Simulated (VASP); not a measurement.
# NbB2 (P6/mmm) in VASP: relaxation of shape and atoms at fixed volume with r2SCAN

Aim: the relaxation of shape and atoms at fixed volume of NbB2 with r2SCAN.

Everything below comes from runs of VASP 6.6.1. Logs are shortened: lines on timing, memory, paths and dates and some standing lists are left out, and cuts for length are marked.

### 1 The cell of the first run

The structure is hexagonal, space group P6/mmm (No. 191). Conventional cell: a = 3.043 Å, b = 3.043 Å, c = 3.246 Å, α = 90.00°, β = 90.00°, γ = 120.00°. Within 3.3 Å of Nb (site symmetry 6/mmm) lie 12 B at 2.39 Å and 8 Nb at 3.04 to 3.25 Å. B (site symmetry -6m2) has 3 B at 1.76 Å and 6 Nb at 2.39 Å within 2.4 Å.

### 2 Relaxation of shape and atoms at fixed volume, r2SCAN (8.68 Å³/atom)

The input, POSCAR:

```
NbB2
1.0
    3.0430751588      0.0000000000      0.0000000000
   -1.5215375794      2.6353803931      0.0000000000
    0.0000000000      0.0000000000      3.2462927895
Nb B
1 2
Direct
    0.0000000000      0.0000000000      0.0000000000
    0.3333333333      0.6666666667      0.5000000000
    0.6666666667      0.3333333333      0.5000000000
```

The input, INCAR.step1:

```
PREC = Accurate
ENCUT = 600
ISMEAR = 0
SIGMA = 0.1
LREAL = False
LASPH = True
NELM = 60
GGA = PE
ALGO = Normal
EDIFF = 1E-4
LWAVE = True
LCHARG = False
```

The input, INCAR.step2:

```
PREC = Accurate
ENCUT = 600
EDIFF = 1E-6
ISMEAR = 0
SIGMA = 0.1
LREAL = False
LASPH = True
NELM = 60
ALGO = Normal
ISIF = 4
LWAVE = False
LCHARG = False
METAGGA = R2SCAN
LMIXTAU = True
IBRION = 2
NSW = 50
EDIFFG = -0.01
ISTART = 1
```

The input, KPOINTS:

```
Automatic mesh
0
Gamma
  18 18 12
```

Potentials or basis: VASP PAW PBE potentials, release 64 (Nb_sv, B).

Run with:

```bash
$ cat potpaw_PBE.64/Nb_sv/POTCAR potpaw_PBE.64/B/POTCAR > POTCAR
$ cp INCAR.step1 INCAR
$ mpirun -np 1 vasp_std > vasp.out
$ cp INCAR.step2 INCAR
$ mpirun -np 1 vasp_std > vasp.out
```

OUTCAR:

```text
PREC = Accurate
   ENCUT = 600
   EDIFF = 1E-6
   ISMEAR = 0
   LREAL = False
   LASPH = True
   NELM = 60
   ISIF = 4
   METAGGA = R2SCAN
   IBRION = 2
   NSW = 50
   EDIFFG = -0.01
   ISTART = 1

 ion  position               nearest neighbor table
   1  0.000  0.000  0.000-   2 2.39   3 2.39   2 2.39   3 2.39   2 2.39   2 2.39   3 2.39   3 2.39
                             3 2.39   3 2.39   2 2.39   2 2.39
   2  0.333  0.667  0.500-   3 1.76   3 1.76   3 1.76   1 2.39   1 2.39   1 2.39   1 2.39   1 2.39
                             1 2.39
   3  0.667  0.333  0.500-   2 1.76   2 1.76   2 1.76   1 2.39   1 2.39   1 2.39   1 2.39   1 2.39
                             1 2.39

  LATTYP: Found a hexagonal cell.
 ALAT       =     3.0430751588
 C/A-ratio  =     1.0667803521

  Lattice vectors:

 A1 = (   3.0430751588,   0.0000000000,   0.0000000000)
 A2 = (  -1.5215375794,   2.6353803931,   0.0000000000)
 A3 = (   0.0000000000,   0.0000000000,   3.2462927895)

Analysis of symmetry for initial positions (statically):
=====================================================================
 Subroutine PRICEL returns:
 Original cell was already a primitive cell.

 Routine SETGRP: Setting up the symmetry group for a
 hexagonal supercell.

 Subroutine GETGRP returns: Found 24 space group operations
 (whereof 24 operations were pure point group operations)
 out of a pool of 24 trial point group operations.

The static configuration has the point symmetry D_6h.

Analysis of symmetry for dynamics (positions and initial velocities):
=====================================================================
 Subroutine PRICEL returns:
 Original cell was already a primitive cell.

 Routine SETGRP: Setting up the symmetry group for a
 hexagonal supercell.

 Subroutine GETGRP returns: Found 24 space group operations
 (whereof 24 operations were pure point group operations)
 out of a pool of 24 trial point group operations.

The dynamic configuration has the point symmetry D_6h.

 Subroutine INISYM returns: Found 24 space group operations
 (whereof 24 operations are pure point group operations),
 and found     1 'primitive' translations

----------------------------------------------------------------------------------------

                                     Primitive cell

  volume of cell :      26.0342

  direct lattice vectors                    reciprocal lattice vectors
[... 155 lines left out ...]
     3.043075159  0.000000000  0.000000000     0.328614953  0.189725932  0.000000000
    -1.521537579  2.635380393  0.000000000     0.000000000  0.379451863  0.000000000
     0.000000000  0.000000000  3.246292789     0.000000000  0.000000000  0.308043687

 POSITION                                       TOTAL-FORCE (eV/Angst)
 -----------------------------------------------------------------------------------
      0.00000      0.00000      0.00000         0.000000      0.000000     -0.000000
     -0.00000      1.75692      1.62315         0.000000      0.000000      0.000000
      1.52154      0.87846      1.62315        -0.000000      0.000000     -0.000000
 -----------------------------------------------------------------------------------
    total drift:                               -0.000000      0.000000     -0.000000

  FREE ENERGIE OF THE ION-ELECTRON SYSTEM (eV)
  ---------------------------------------------------
  free  energy   TOTEN  =       -41.6969516908 eV

  energy  without entropy=      -41.6921345986  energy(sigma->0) =      -41.69454314

--------------------------------------- Ionic step        2  -------------------------------------------

 number of electron      19.0000000 magnetization

 Free energy of the ion-electron system (eV)
  ---------------------------------------------------
  ext. energy  EPLUGINS =         0.00000000
  ---------------------------------------------------
  free energy    TOTEN  =       -41.69723570 eV

  energy without entropy =      -41.69245548  energy(sigma->0) =      -41.69484559

 E-fermi :  13.5477     XC(G=0): -14.5182

 val. band max:       13.5448954832   @ k =   0.3333   0.2222   0.1667
 cond. band min:      13.5549159249   @ k =   0.1111   0.0000   0.5000
 fundamental gap:      0.0100204417
 Fermi energy:        13.5476830630

 k-point     1 :       0.0000    0.0000    0.0000
  band No.  band energies     occupation
      1     -44.0910      2.00000
      2     -19.5847      2.00000
      3     -19.0520      2.00000
      4     -19.0520      2.00000
      5      -2.1571      2.00000
      6       8.6522      2.00000
      7       8.6522      2.00000
      8       8.7734      2.00000
      9      10.0752      2.00000
     10      14.9740      0.00000
     11      14.9740      0.00000
     12      17.1479      0.00000
     13      17.1479      0.00000
[... 354 lines left out ...]
  band No.  band energies     occupation
      1     -43.9680      2.00000
      2     -19.9531      2.00000
      3     -19.4115      2.00000
      4     -19.3384      2.00000
      5       1.6572      2.00000
      6       3.3894      2.00000
      7       7.1640      2.00000
      8       7.9167      2.00000
      9      10.2233      2.00000
     10      12.3855      2.00000
     11      15.2281      0.00000
     12      16.9059      0.00000
     13      17.3194      0.00000

 [... further k-points ...]
[... 5 lines left out ...]
  --------------------------------------------------------------------------------------
  -------------------------------------------------------------------------------------
  Total        3.3303046      3.3303046      3.3051746     -0.0000000      0.0000000      0.0000000
  in kB      204.9513889    204.9513889    203.4048520     -0.0000000      0.0000000      0.0000000
  external PRESSURE =     204.4358766 kB  Pullay stress =       0.0000000 kB

 VOLUME and BASIS-vectors are now :
 -----------------------------------------------------------------------------
  energy-cutoff  :      600.00
  volume of cell :       26.03
      direct lattice vectors                 reciprocal lattice vectors
     3.046631314  0.000000000 -0.000000000     0.328231380  0.189504476  0.000000000
    -1.523315657  2.638460114  0.000000000    -0.000000000  0.379008951  0.000000000
     0.000000000 -0.000000000  3.238718796     0.000000000 -0.000000000  0.308764071

 POSITION                                       TOTAL-FORCE (eV/Angst)
 -----------------------------------------------------------------------------------
      0.00000     -0.00000      3.23872         0.000000     -0.000000      0.000000
     -0.00000      1.75897      1.61936        -0.000000     -0.000000      0.000000
      1.52332      0.87949      1.61936         0.000000      0.000000     -0.000000
 -----------------------------------------------------------------------------------
    total drift:                               -0.000000      0.000000      0.000000

  FREE ENERGIE OF THE ION-ELECTRON SYSTEM (eV)
  ---------------------------------------------------
  free  energy   TOTEN  =       -41.6972357013 eV

  energy  without entropy=      -41.6924554807  energy(sigma->0) =      -41.69484559

 reached required accuracy - stopping structural energy minimisation
```

Run time: 5.8 min. Hardware: 1 thread of Intel Xeon 8259CL, shared host; peak memory 0.25 GiB.

What came out:

- Free energy: -41.6972 eV
- Energy gained by relaxing: 0.1 meV/atom
- Ionic steps: 2
- Pressure after relaxing: 20.4 GPa
- Band gap on the k mesh: zero (an odd number of electrons rules out a gap without spin polarisation)

The path:
| step | energy change (eV) | largest force (eV/Å) | pressure (GPa) | volume (Å³) |
| --- | --- | --- | --- | --- |
| 1 | 0.0000 | 0.0000 | 20.50 | 26.03 |
| 2 | -0.0003 | 0.0000 | 20.44 | 26.03 |

Final structure:
```
CELL_PARAMETERS angstrom
3.04663 0.00000 0.00000
-1.52332 2.63846 0.00000
0.00000 0.00000 3.23872
ATOMIC_POSITIONS crystal
Nb 0.00000 0.00000 0.00000
B 0.33333 0.66667 0.50000
B 0.66667 0.33333 0.50000
```

Levels at points of the mesh, in eV from the Fermi level:
| k point | band 7 | band 8 | band 9 | band 10 | band 11 | band 12 |
| --- | --- | --- | --- | --- | --- | --- |
| (0.00, 0.00, 0.00) | -4.90 | -4.77 | -3.47 | 1.43 | 1.43 | 3.60 |
| (0.50, 0.00, 0.00) | -5.84 | -5.02 | -4.74 | 0.35 | 1.81 | 2.85 |
| (0.00, 0.00, 0.50) | -2.28 | -2.28 | -2.09 | -2.09 | -1.34 | -1.34 |
| (0.50, 0.00, 0.50) | -7.04 | -6.53 | -3.76 | 2.55 | 3.29 | 3.81 |

Caveat: the PAW data sets were made with another functional, which shifts forces and pressure a little; an odd number of electrons without spin polarisation forces a metal; a magnetic or distorted state may lie lower.
